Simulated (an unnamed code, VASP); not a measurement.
# Te6H2O in two plane-wave programs, part 2 of 2

Aim: how closely do two programs agree when they are given the same cell, functional and k mesh?

VASP 6.6.1 and the unnamed code.

So far: The starting structure; the unnamed code: single point, PBE with D3(BJ); VASP: single point, PBE with D3(BJ).

### 4. Differences

Known differences besides the potentials themselves: the data sets hold 104 valence electrons in the unnamed code (default PAW (the set named soft_2) files) and 44 in VASP; the cutoff is 420 eV in the unnamed code and 400 eV in VASP (PREC = Normal); VASP leaves aspherical gradient terms in its spheres out (LASPH is not set), the unnamed code keeps them. Total energies have different zeros and are not compared.

The two programs side by side:

```tsv
quantity	unnamed code	VASP	difference
gap on the k mesh (eV)	1.238	1.218	+0.020
```

Forces (eV/Å; atoms numbered as in POSCAR):

```tsv
atom	unnamed code x, y, z	VASP x, y, z
Te1	-0.017, 0.072, 0.005	-0.010, 0.070, -0.010
Te2	-0.081, -0.010, -0.020	-0.074, -0.013, -0.033
Te3	0.039, 0.004, 0.012	0.028, 0.005, 0.012
Te4	0.043, -0.032, 0.006	0.032, -0.032, 0.005
Te5	0.016, -0.016, -0.018	0.021, -0.012, -0.001
Te6	0.018, 0.015, -0.002	0.022, 0.020, 0.017
O7	0.024, 0.117, -0.016	0.011, -0.011, 0.029
H8	-0.006, -0.027, 0.161	-0.023, -0.020, -0.011
H9	-0.037, -0.124, -0.128	-0.008, -0.005, -0.008
```

The forces differ by 54 meV/Å r.m.s., which is 204.7 % of the r.m.s. force of 0.03 eV/Å (both taken over all components). A gap on the mesh is an upper bound, since the band edges may lie between its points.

### 5. Other set-ups

Further runs change the set-up of one program: the unnamed code's method, potentials or start, or VASP's data sets, cutoff or form of LDA. The table gives the unnamed code less VASP for each quantity, since a change that brings one quantity closer may part another.

```tsv
run	r.m.s. force difference (meV/Å)	gap on the k mesh (eV)
as above	54	0.020
The unnamed code's larger PAW set (cutoff 1000 eV)	63	0.023
```

The further unnamed-code run took 60 s on 4 threads of Intel Xeon Platinum 8488C (Sapphire Rapids), shared host.

### 6. The unnamed code: single point, r2SCAN with rVV10

A single point gives forces, pressure and levels at one fixed geometry, so differences don't come from the geometry; what else differs is listed under the comparison.

File input.yaml:

```yaml
crystal:
  lattice:
    - [8.8938537337, 0.0, 0.0]
    - [0.0, 5.91492, 0.0]
    - [0.0, 0.0, 21.6380195799]
  atoms:
    - { symbol: Te, position: [0.31725, 0.5, 0.36509811] }
    - { symbol: Te, position: [0.81725, 0.5, 0.36509811] }
    - { symbol: Te, position: [0.6025133444, 0.170725494, 0.4087666194] }
    - { symbol: Te, position: [0.1059872384, 0.169955687, 0.4091670576] }
    - { symbol: Te, position: [0.3145499297, 0.8371391502, 0.454346527] }
    - { symbol: Te, position: [0.8161440964, 0.8409061203, 0.4524549412] }
    - { symbol: O, position: [0.8004112241, 0.7175522599, 0.6218549044] }
    - { symbol: H, position: [0.7931228759, 0.7640014963, 0.5786467357] }
    - { symbol: H, position: [0.8189855578, 0.8571870118, 0.6444130186] }
hamiltonian:
  xc: r2scan
  pseudopotentials: { kind: paw }
  dispersion: rvv10
kpoints:
  mp_grid: { grid: [3, 4, 1] }
scf:
  occupations: { method: methfessel_paxton, width: 0.1 }
  n_extra_bands: 6
efield:
  axis: 3
  dipole_correction: true
  ramp_width: 0.04
output:
  forces: true
  eigenvalues: true
```

Started as:

```bash
> dft run input.yaml --threads 4 --pin off --max-ram 9216MiB --backend cpu --events-out ev --progress --plain --runs-dir out
```

Numbers of over 12 decimals in the logs are rounded to 6 here.

The program printed:

```text
[...]
Crystal: 9 atoms, lattice volume = 1138.299 Å³
Basis set: ecut = 500 eV, 28891 PW (Γ), exchange–correlation on 300×200×720 points (64 copies of the dense FFT grid, shifted against one another)
Bands: 58, of which v1, the nominal top of the filled ones, is band 52 counted from 1 (51 counted from 0)
Symmetry: 1 space group operations
[...]
k-point 1: bands = [... 48 lower, -4.1745, -3.9084, -3.6458, -3.6139, -1.5345, -1.3367, -1.0917, -0.7027, ... 2 higher]
  k-point 2: bands = [... 48 lower, -3.9973, -3.4750, -3.4594, -3.4307, -1.6200, -1.4125, -1.3120, -0.8751, ... 2 higher]
  k-point 6: bands = [... 48 lower, -4.1790, -3.9201, -3.3604, -3.2271, -1.4433, -1.3359, -0.8533, -0.5378, ... 2 higher]
[key lines of the parts left out:]
SCF converged after 9 iterations
Free energy (F): -42555.481018 eV
Fermi energy:    -2.455073 eV
Dipole field:    D = -0.028465 V/Å  (p = -0.179065 e·Å, saw-weighted, corrected)
Work function:   Φ+ = 5.2542 eV   Φ− = 4.6382 eV
```

Wall time 95 s (4 threads of Intel Xeon Platinum 8488C (Sapphire Rapids), shared host); peak memory 4.2 GiB; 6.1 min of CPU time.

### 7. VASP: single point, r2SCAN with rVV10

The same cell, functional, mesh and smearing now go to VASP, with its own data sets and cutoff.

File INCAR:

```
SYSTEM = Te6H2O
PREC = Normal
ENCUT = 400
EDIFF = 1E-05
NELM = 120
ISMEAR = 1
SIGMA = 0.1
LREAL = .FALSE.
ALGO = Normal
METAGGA = R2SCAN
LUSE_VDW = .TRUE.
IVDW_NL = 2
BPARAM = 11.95
CPARAM = 0.0093
LASPH = .TRUE.
NBANDS = 31
LORBIT = 11
LWAVE = .FALSE.
LCHARG = .FALSE.
NCORE = 4
IDIPOL = 3
LDIPOL = .TRUE.
DIPOL = 0.5 0.5 0.478
ISYM = 0
```

File POSCAR:

```
Te6H2O
1.0
    8.8938537337      0.0000000000      0.0000000000
    0.0000000000      5.9149200000      0.0000000000
    0.0000000000      0.0000000000     21.6380195799
Te O H
6 1 2
Direct
    0.3172500000      0.5000000000      0.3650981100
    0.8172500000      0.5000000000      0.3650981100
    0.6025133444      0.1707254940      0.4087666194
    0.1059872384      0.1699556870      0.4091670576
    0.3145499297      0.8371391502      0.4543465270
    0.8161440964      0.8409061203      0.4524549412
    0.8004112241      0.7175522599      0.6218549044
    0.7931228759      0.7640014963      0.5786467357
    0.8189855578      0.8571870118      0.6444130186
```

File KPOINTS:

```
Automatic mesh
0
Gamma
3 4 1
0 0 0
```

Potentials, in the order of the species: Te, O and H (PBE family, release 64).

Started as:

```bash
> mpirun -np 4 vasp_std
```

The program printed:

```text
[banner, memory and clock lines left out]
running    4 mpi-ranks, on    1 nodes
[...]
|                                                                             |
|               ----> ADVICE to this user running VASP <----                  |
|                                                                             |
|     You have switched on vdW-DFT.                                           |
|     This routine was written and supplied by Jiri Klimes. We recommend      |
|     that you carefully read and cite the following publications:            |
|       J. Klimes, D.R. Bowler, A. Michelides                                 |
|          J. Phys.: Cond Matt. 22 022201 (2010)                              |
|       J. Klimes, D.R. Bowler, A. Michelides                                 |
|          Phys. Rev. B. 83, 195131 (2011)                                    |
|     and references therein.                                                 |
|                                                                             |

[...]
DAV:  15    -0.165180651384E+03   -0.19830E-03   -0.11675E-04   492   0.575E-02    0.868E-03
Total rVV10 correction in eV:      2.0112174    63.7860057
DAV:  16    -0.165180784987E+03   -0.13360E-03   -0.65142E-05   476   0.464E-02    0.389E-03
Total rVV10 correction in eV:      2.0112391    63.7857173
DAV:  17    -0.165181095931E+03   -0.31094E-03   -0.12572E-04   497   0.527E-02    0.327E-03
Total rVV10 correction in eV:      2.0112380    63.7855813
DAV:  18    -0.165181176765E+03   -0.80833E-04   -0.13856E-05   476   0.181E-02    0.210E-03
Total rVV10 correction in eV:      2.0112509    63.7854299
DAV:  19    -0.165181269564E+03   -0.92799E-04   -0.60796E-06   428   0.156E-02    0.149E-03
Total rVV10 correction in eV:      2.0112528    63.7853173
DAV:  20    -0.165181322094E+03   -0.52530E-04   -0.44614E-06   420   0.121E-02    0.122E-03
Total rVV10 correction in eV:      2.0112570    63.7852308
DAV:  21    -0.165181349083E+03   -0.26989E-04   -0.25423E-06   391   0.104E-02    0.610E-04
Total rVV10 correction in eV:      2.0112560    63.7851966
DAV:  22    -0.165181353017E+03   -0.39340E-05   -0.10057E-06   350   0.719E-03
Total rVV10 correction in eV:      2.0112507    63.7851727
Total rVV10 correction in eV:      2.0112532    63.7851821
   1 F= -.16518135E+03 E0= -.16518258E+03  d E =0.369478E-02
```

OUTCAR, selected parts (step 7):

```text
  Total       -4.0248997     -4.9803209     -1.3817720     -0.1236430     -0.4837230      0.0112608
  in kB       -5.6651221     -7.0098955     -1.9448701     -0.1740299     -0.6808492      0.0158498
  external PRESSURE =      -4.8732959 kB  Pullay stress =       0.0000000 kB

 POSITION                                       TOTAL-FORCE (eV/Angst)
 -----------------------------------------------------------------------------------
      2.82158      2.95746      7.90000        -0.102925      0.134398      0.094575
      7.26850      2.95746      7.90000        -0.168682      0.058223      0.063146
      5.35867      1.00983      8.84490         0.211100      0.008317      0.012082
      0.94263      1.00527      8.85356         0.218824     -0.033998      0.005621
      2.79756      4.95161      9.83116        -0.068362     -0.075937     -0.099770
      7.25867      4.97389      9.79023        -0.071384     -0.054147     -0.102043
      7.11874      4.24426     13.45571         0.054061      0.443763     -0.215094
      7.05392      4.51901     12.52077         0.001237     -0.146745      0.439814
      7.28394      5.07019     13.94382        -0.073869     -0.333873     -0.198332
 -----------------------------------------------------------------------------------
    total drift:                                0.002058     -0.000109     -0.021754

  FREE ENERGIE OF THE ION-ELECTRON SYSTEM (eV)
  ---------------------------------------------------
  free  energy   TOTEN  =      -165.1813530169 eV

  energy  without entropy=     -165.1850477920  energy(sigma->0) =     -165.18258461

[... 1 part as in an earlier step ...]

[... 2 further parts left out ...]
[key lines of the parts left out:]
E-fermi :  -3.6359
```

### 8. Comparison

What differs besides the data sets and the points named for the pairs above, as far as they apply: VASP keeps PBE cores, the unnamed code makes them for the functional; the cutoff is 500 eV in the unnamed code and 400 eV in VASP (PREC = Normal). Total energies have different zeros and are not compared.

Compared:

```tsv
quantity	unnamed code	VASP	difference
gap on the k mesh (eV)	1.459	1.438	+0.021
```

Forces (eV/Å; atoms numbered as in POSCAR):

```tsv
atom	unnamed code x, y, z	VASP x, y, z
Te1	-0.121, 0.135, 0.134	-0.103, 0.134, 0.095
Te2	-0.186, 0.062, 0.101	-0.169, 0.058, 0.063
Te3	0.244, 0.009, 0.013	0.211, 0.008, 0.012
Te4	0.252, -0.033, 0.007	0.219, -0.034, 0.006
Te5	-0.082, -0.078, -0.148	-0.068, -0.076, -0.100
Te6	-0.086, -0.060, -0.151	-0.071, -0.054, -0.102
O7	0.069, 0.619, -0.262	0.054, 0.444, -0.215
H8	0.023, -0.157, 0.662	0.001, -0.147, 0.440
H9	-0.113, -0.498, -0.356	-0.074, -0.334, -0.198
```

The forces differ by 74 meV/Å r.m.s., which is 42.3 % of the r.m.s. force of 0.17 eV/Å (both taken over all components). A gap on the mesh is an upper bound, since the band edges may lie between its points.

### 9. What the set-up changes

Further runs change the set-up of one program: the unnamed code's method, potentials or start, or VASP's data sets, cutoff or form of LDA. The table gives the unnamed code less VASP for each quantity, since a change that brings one quantity closer may part another.

```tsv
run	r.m.s. force difference (meV/Å)	gap on the k mesh (eV)
as above	74	0.021
cores kept as stored	75	0.021
```

The further unnamed-code run took 1.7 min on 4 threads of Intel Xeon Platinum 8488C (Sapphire Rapids), shared host.

### 10. The unnamed code: single point, LDA

A single point gives forces, pressure and levels at one fixed geometry, so differences don't come from the geometry; what else differs is listed under the comparison.

Changes to input.yaml since step 6:

```diff
@@ -16,5 +16,4 @@
 hamiltonian:
-  xc: r2scan
+  xc: lda
   pseudopotentials: { kind: paw }
-  dispersion: rvv10
 kpoints:
@@ -31 +30,5 @@
   eigenvalues: true
+  write_density: true
+  write_potential: true
+  elf: true
+  volumetric_format: npy
```

Started as:

```bash
> dft run input.yaml --threads 4 --pin off --max-ram 9216MiB --backend cpu --events-out ev --progress --plain --runs-dir out
```

The program printed:

```text
[...]
Crystal: 9 atoms, lattice volume = 1138.299 Å³
Basis set: ecut = 420 eV, 22255 PW (Γ)
Bands: 58, of which v1, the nominal top of the filled ones, is band 52 counted from 1 (51 counted from 0)
Symmetry: 1 space group operations
[...]
k-points: 7 of 12 (time reversal used)
[...]
k-point 1: bands = [... 48 lower, -4.1657, -3.9132, -3.6382, -3.6083, -1.8614, -1.6427, -1.3314, -1.0142, ... 2 higher]
  k-point 2: bands = [... 48 lower, -3.9366, -3.5357, -3.4569, -3.4470, -1.9199, -1.7025, -1.6494, -1.1314, ... 2 higher]
  k-point 6: bands = [... 48 lower, -4.1699, -3.9041, -3.3864, -3.2663, -1.7098, -1.6268, -1.1665, -0.8530, ... 2 higher]
[key lines of the parts left out:]
SCF converged after 9 iterations
Free energy (F): -41547.715523 eV
Fermi energy:    -2.604239 eV
Dipole field:    D = -0.029651 V/Å  (p = -0.186525 e·Å, saw-weighted, corrected)
Work function:   Φ+ = 5.4065 eV   Φ− = 4.7649 eV
```

The job ended after 12 s (4 threads; peak memory 1.7 GiB; 47 s of CPU time).

### 11. VASP: single point, LDA

The same cell, functional (in two slightly different forms), mesh and smearing now go to VASP, with its own data sets and cutoff.

Changes to INCAR since step 7:

```diff
@@ -8,9 +8,4 @@
 LREAL = .FALSE.
-ALGO = Normal
-METAGGA = R2SCAN
-LUSE_VDW = .TRUE.
-IVDW_NL = 2
-BPARAM = 11.95
-CPARAM = 0.0093
-LASPH = .TRUE.
+ALGO = Fast
+GGA = CA
 NBANDS = 31
```

POSCAR is that of step 7.

KPOINTS is that of step 7.

Started as:

```bash
> mpirun -np 4 vasp_std
```

The program printed:

```text
[banner, memory and clock lines left out]
running    4 mpi-ranks, on    1 nodes
[...]
[... a notice as in an earlier step ...]

 LDA part: xc-table for (Slater(with rela. corr.)+CA(PZ))
 , standard interpolation
 POSCAR, INCAR and KPOINTS ok, starting setup
[...]
entering main loop
       N       E                     dE             d eps       ncg     rms          rms(c)
DAV:   1     0.289834882934E+03    0.28983E+03   -0.10784E+04   474   0.760E+02
DAV:   2     0.192683473137E+02   -0.27057E+03   -0.26469E+03   709   0.153E+02
DAV:   3    -0.355564019968E+02   -0.54825E+02   -0.54592E+02   513   0.777E+01
DAV:   4    -0.379310733901E+02   -0.23747E+01   -0.23719E+01   507   0.193E+01
[...]
RMM:  19    -0.357236855529E+02   -0.20541E-04   -0.14139E-06   208   0.487E-03    0.673E-04
RMM:  20    -0.357237123136E+02   -0.26761E-04   -0.20283E-06   238   0.462E-03    0.490E-04
RMM:  21    -0.357237150469E+02   -0.27333E-05   -0.20310E-07   136   0.313E-03
   1 F= -.35723715E+02 E0= -.35724834E+02  d E =0.335821E-02
```

OUTCAR, selected parts (step 11):

```text
  Total       -6.3305193     -6.3191364     -1.8358533     -0.0525609      0.1271678      0.1260176
  in kB       -8.9103251     -8.8943035     -2.5839980     -0.0739805      0.1789911      0.1773721
  external PRESSURE =      -6.7962089 kB  Pullay stress =       0.0000000 kB

 POSITION                                       TOTAL-FORCE (eV/Angst)
 -----------------------------------------------------------------------------------
      2.82158      2.95746      7.90000        -0.051014      0.013538      0.284773
      7.26850      2.95746      7.90000        -0.117559     -0.061632      0.259682
      5.35867      1.00983      8.84490         0.103666      0.009179      0.006675
      0.94263      1.00527      8.85356         0.118211     -0.031531      0.003971
      2.79756      4.95161      9.83116        -0.020911      0.038193     -0.298771
      7.25867      4.97389      9.79023        -0.016218      0.053138     -0.181654
      7.11874      4.24426     13.45571         0.012892     -0.053767      0.048049
      7.05392      4.51901     12.52077        -0.042939     -0.032078     -0.228870
      7.28394      5.07019     13.94382         0.013871      0.064960      0.106144
 -----------------------------------------------------------------------------------
    total drift:                               -0.002796     -0.000776     -0.004188

  FREE ENERGIE OF THE ION-ELECTRON SYSTEM (eV)
  ---------------------------------------------------
  free  energy   TOTEN  =       -35.7237150469 eV

  energy  without entropy=      -35.7270732538  energy(sigma->0) =      -35.72483445

[... 2 parts as in an earlier step ...]

[... 1 further part left out ...]
[key lines of the parts left out:]
E-fermi :  -3.6472
```

### 12. Differences

What differs besides the data sets and the points named for the pairs above, as far as they apply: the two LDA forms differ slightly; the unnamed code makes its cores anew for this functional, VASP keeps those of its PBE data sets; VASP's log shows a relativistic correction to its local exchange, the unnamed code's none. Total energies have different zeros and are not compared.

The two programs side by side:

```tsv
quantity	unnamed code	VASP	difference
gap on the k mesh (eV)	1.164	1.161	+0.003
```

Forces (eV/Å; atoms numbered as in POSCAR):

```tsv
atom	unnamed code x, y, z	VASP x, y, z
Te1	-0.076, 0.017, 0.358	-0.051, 0.014, 0.285
Te2	-0.142, -0.053, 0.331	-0.118, -0.062, 0.260
Te3	0.149, 0.009, 0.007	0.104, 0.009, 0.007
Te4	0.166, -0.031, 0.004	0.118, -0.032, 0.004
Te5	-0.044, 0.033, -0.374	-0.021, 0.038, -0.299
Te6	-0.038, 0.044, -0.258	-0.016, 0.053, -0.182
O7	0.032, 0.134, -0.022	0.013, -0.054, 0.048
H8	-0.022, -0.051, 0.001	-0.043, -0.032, -0.229
H9	-0.026, -0.103, -0.048	0.014, 0.065, 0.106
```

The forces differ by 81 meV/Å r.m.s., which is 66.6 % of the r.m.s. force of 0.12 eV/Å (both taken over all components). A gap on the mesh is an upper bound, since the band edges may lie between its points.

### 13. Further runs

Further runs change the set-up of one program: the unnamed code's method, potentials or start, or VASP's data sets, cutoff or form of LDA. The table gives the unnamed code less VASP for each quantity, since a change that brings one quantity closer may part another.

```tsv
run	r.m.s. force difference (meV/Å)	gap on the k mesh (eV)
as above	81	0.0029
cores kept as stored	79	0.0039
The unnamed code's larger PAW set (cutoff 1000 eV)	76	0.0061
norm-conserving potentials (cutoff 1143 eV)	129	-0.0055
```

Wall times of the further runs, in the table's order: the unnamed code 12 s, the unnamed code 67 s and the unnamed code 60 s, on 4 threads of Intel Xeon Platinum 8488C (Sapphire Rapids), shared host.

### 14. Outcome

```yaml
r_m_s_force_difference_single_point_pbe_with_d3_bj: 54 meV/Å
r_m_s_force_difference_single_point_r2scan_with_rvv10: 74 meV/Å
r_m_s_force_difference_single_point_lda: 81 meV/Å
```

The r.m.s. force difference is 81 meV/Å (single point, LDA), beyond the 12 meV/Å picked in this series as the mark of a large difference. For single point, PBE with D3(BJ), no further run moves any of the tabulated differences by more than a quarter of its size. For single point, r2SCAN with rVV10, no further run moves any of the tabulated differences by more than a quarter of its size. Single point, LDA, cores kept as stored: the difference in gap on the k mesh goes from 0.0029 to 0.0039 eV. Single point, LDA, the unnamed code's larger PAW set (cutoff 1000 eV): the difference in gap on the k mesh goes from 0.0029 to 0.0061 eV. Single point, LDA, norm-conserving potentials (cutoff 1143 eV): r.m.s. force difference goes from 81 to 129 meV/Å; the difference in gap on the k mesh goes from 0.0029 to -0.0055 eV. 3 further runs of this series are not shown here. How closely two codes agree says nothing of how well the functional describes the real material.

[Lines on the potential files, build, host, timing and source positions are cut from VASP's logs without a mark.]

[Logs are printed without paths, hosts, clocks, repeated set-up lines and the standing remarks that a program may print on its own settings, such as how far it seeks lower states.]

[Hosts, paths, dates, database ids (printed as entryN), source tags and the programs' standing remarks are cut or masked in the printed files.]
